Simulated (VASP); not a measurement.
# SnBr3: accuracy against cost in the smearing and plane-wave cutoff, part 2 of 2

Aim: find what the smearing and plane-wave cutoff change for SnBr3, and what they cost. The series runs use r2SCAN, on a cell relaxed with PBE. The cell is invented: it takes the structure of a Materials Project entry for BaBr3 (space group 194 there), with some of its atoms replaced by other elements, volume scaled by an estimate. It may not be a known or stable phase.

VASP 6.6.1, plane waves and PAW; the level of theory is named at each step.

Still holding for the runs below: The k-mesh is coarse for a metal.

So far. Step 14 (Smearing: ISMEAR = -5): Against the first of the series the energy at zero width moves by +1.15 meV an atom and the pressure by +0.01 GPa, after 15 cycles in 2.4 min. Step 16 (Plane-wave cutoff: ENCUT = 140): The series starts at -14.4428 eV an atom and -109.63 GPa, after 14 cycles in 38 s.

**17. Plane-wave cutoff: ENCUT = 180**

The input, INCAR:

```
SYSTEM = SnBr3
PREC = Accurate
ENCUT = 180
EDIFF = 1E-06
NELM = 100
ISMEAR = -1
SIGMA = 0.05
LREAL = .FALSE.
ALGO = Normal
METAGGA = R2SCAN
LASPH = .TRUE.
NBANDS = 43
LORBIT = 11
LWAVE = .FALSE.
LCHARG = .FALSE.
KPAR = 4
ISIF = 2
```

The input, POSCAR:

```
SnBr3
1.0
    6.5935221951     -0.0000000151      0.0000000000
   -3.2967606235      5.7101574583      0.0000000000
    0.0000000000      0.0000000000      5.9317189009
Sn Br
2 6
Direct
    0.6666666700      0.3333333300      0.2500000000
    0.3333333300      0.6666666700      0.7500000000
    0.3413663704      0.1706831802      0.7500000000
    0.8293168198      0.1706831802      0.7500000000
    0.8293168198      0.6586336296      0.7500000000
    0.6586336296      0.8293168198      0.2500000000
    0.1706831802      0.8293168198      0.2500000000
    0.1706831802      0.3413663704      0.2500000000
```

The input, KPOINTS:

```
Automatic mesh
0
Gamma
4 4 4
0 0 0
```

Potentials, in the order of the species: Sn_d and Br (PBE family, release 64).

Launch:

```
$ mpirun -np 4 vasp_std
```

It took 48 s on 4 MPI ranks of AMD EPYC 7R43, shared host; peak memory 0.55 GiB.

Against the run before the energy moves by -1748.65 meV an atom and the pressure by +91.31 GPa, after 14 cycles in 48 s.

**18. Plane-wave cutoff: ENCUT = 220**

INCAR: that of step 17 with these lines changed.

```diff
@@ -2,3 +2,3 @@
 PREC = Accurate
-ENCUT = 180
+ENCUT = 220
 EDIFF = 1E-06
```

POSCAR is that of step 17.

KPOINTS is that of step 17.

Launch:

```
$ mpirun -np 4 vasp_std
```

Elapsed: 62 s, on 4 MPI ranks; peak memory 0.62 GiB; 4 min of CPU time.

Against the run before the energy moves by -122.92 meV an atom and the pressure by +15.77 GPa, after 14 cycles in 62 s.

**19. Plane-wave cutoff: ENCUT = 240**

INCAR: that of step 18 with these lines changed.

```diff
@@ -2,3 +2,3 @@
 PREC = Accurate
-ENCUT = 220
+ENCUT = 240
 EDIFF = 1E-06
```

POSCAR is that of step 18.

KPOINTS is that of step 18.

Launch:

```
$ mpirun -np 4 vasp_std
```

Elapsed: 80 s, on 4 MPI ranks; peak memory 0.69 GiB; 5.3 min of CPU time.

Against the run before the energy moves by -6.27 meV an atom and the pressure by +1.62 GPa, after 15 cycles in 80 s.

**20. Plane-wave cutoff: ENCUT = 280**

INCAR: that of step 19 with these lines changed.

```diff
@@ -2,3 +2,3 @@
 PREC = Accurate
-ENCUT = 240
+ENCUT = 280
 EDIFF = 1E-06
```

POSCAR is that of step 19.

KPOINTS is that of step 19.

Launch:

```
$ mpirun -np 4 vasp_std
```

Wall time 86 s (4 MPI ranks); peak memory 0.76 GiB.

Against the run before the energy moves by +0.27 meV an atom and the pressure by +0.48 GPa, after 15 cycles in 86 s.

**21. Plane-wave cutoff: ENCUT = 310**

INCAR: that of step 20 with these lines changed.

```diff
@@ -2,3 +2,3 @@
 PREC = Accurate
-ENCUT = 280
+ENCUT = 310
 EDIFF = 1E-06
```

POSCAR is that of step 20.

KPOINTS is that of step 20.

Launch:

```
$ mpirun -np 4 vasp_std
```

Run time: 1.8 min. Hardware: 4 MPI ranks; peak memory 0.87 GiB.

Against the run before the energy moves by -0.13 meV an atom and the pressure by -0.10 GPa, after 14 cycles in 1.8 min.

**22. Plane-wave cutoff: ENCUT = 390**

INCAR: that of step 21 with these lines changed.

```diff
@@ -2,3 +2,3 @@
 PREC = Accurate
-ENCUT = 310
+ENCUT = 390
 EDIFF = 1E-06
```

POSCAR is that of step 21.

KPOINTS is that of step 21.

Launch:

```
$ mpirun -np 4 vasp_std
```

The job ended after 1.9 min (4 MPI ranks; peak memory 1.1 GiB; 7.3 min of CPU time).

Against the run before the energy moves by -1.48 meV an atom and the pressure by +0.07 GPa, after 16 cycles in 1.9 min.

**23. Plane-wave cutoff: ENCUT = 480**

INCAR: that of step 22 with these lines changed.

```diff
@@ -2,3 +2,3 @@
 PREC = Accurate
-ENCUT = 390
+ENCUT = 480
 EDIFF = 1E-06
```

POSCAR is that of step 22.

KPOINTS is that of step 22.

Launch:

```
$ mpirun -np 4 vasp_std
```

Elapsed: 2.6 min, on 4 MPI ranks; peak memory 1.3 GiB.

Against the run before the energy moves by -0.93 meV an atom and the pressure by +0.08 GPa, after 16 cycles in 2.6 min.

**24. The plane-wave cutoff series as a table**

This step: convergence of r2SCAN results with the cutoff; plane waves and PAW; invented cell (VASP 6.6.1).

Derived from the runs above.

Differences are taken from the run with ENCUT = 480. Results of the series, by row:

| setting | status | energy less the reference (meV/atom) | pressure (GPa) | largest force difference (meV/Å) | SCF cycles | wall time (s) |
| --- | --- | --- | --- | --- | --- | --- |
| ENCUT = 140 | converged | 1880 | -109.6 | 43.83 | 14 | 38 |
| ENCUT = 180 | converged | 131.5 | -18.32 | 2.34 | 14 | 48 |
| ENCUT = 220 | converged | 8.543 | -2.553 | 3.381 | 14 | 62 |
| ENCUT = 240 | converged | 2.272 | -0.9323 | 5.716 | 15 | 80 |
| ENCUT = 280 | converged | 2.541 | -0.457 | 2.862 | 15 | 86 |
| ENCUT = 310 | converged | 2.407 | -0.5579 | 2.102 | 14 | 106 |
| ENCUT = 390 | converged | 0.9254 | -0.4881 | 0.744 | 16 | 111 |
| ENCUT = 480 | converged | 0 | -0.4103 | 0 | 16 | 157 |

**25. What came out**

```yaml
spread_of_the_pressure_over_the_smearing: 0.404 GPa
spread_of_the_energy_over_the_smearing: 5.93 meV/atom
plane_wave_cutoff_from_which_the_energy_stays_within_10_mev_atom_of_the_reference: ENCUT = 220
plane_wave_cutoff_from_which_the_energy_stays_within_1_mev_atom_of_the_reference: ENCUT = 390
plane_wave_cutoff_from_which_the_pressure_stays_within_0p2_gpa_of_the_reference: ENCUT = 280
spread_of_the_pressure_over_the_plane_wave_cutoff: 109 GPa
spread_of_the_energy_over_the_plane_wave_cutoff: 1880 meV/atom
```

**Reading.** The usual rule keeps the entropy term T·S under 1 meV an atom, which holds up to a width of 0.05 eV for Gaussian and 0.2 eV for second-order Methfessel-Paxton. That rule is made for Methfessel-Paxton; with the other schemes the zero-width estimate is the energy to use. Farthest in energy from the narrowest smearing lies ISMEAR = 0, SIGMA = 0.5 (-4.8 meV an atom, +0.40 GPa, 21.5 meV/Å in forces). On a fixed mesh a narrow width is not the exact answer for a metal: it samples the Fermi surface more noisily. From ENCUT = 390 on, the energy stays within 1 meV an atom of the reference, at 71 % of its time. The pressure holds within 0.2 GPa from ENCUT = 280 on. These cutoffs are 0.6 to 2 times the default of the data sets, about 240 eV; at the default the run is off by +2.3 meV an atom, -0.52 GPa, 5.7 meV/Å in forces, and at 1.3 times by +2.4 meV an atom, -0.15 GPa, 2.1 meV/Å in forces. Energy differences between like cells converge faster than these totals. Differences are taken from the run with ENCUT = 480, which is itself not the exact limit. The runs at ENCUT = 140; ENCUT = 180; ENCUT = 220 are over 30 meV an atom or 2 GPa off and describe the material poorly.

[Lines on the potential files, build, host, timing and source positions are cut from VASP's logs without a mark.]

[Logs are printed without paths, hosts, clocks, repeated set-up lines and the standing remarks that a program may print on its own settings, such as how far it seeks lower states.]

[Hosts, paths, dates, database ids (printed as entryN), source tags and the programs' standing remarks are cut or masked in the printed files.]

[A measured line is paired with the nearest computed mode of its activity, which favours agreement.]

[In band tables of VASP the shares of atoms and orbitals are scaled to a sum of 1 inside the atoms' spheres.]
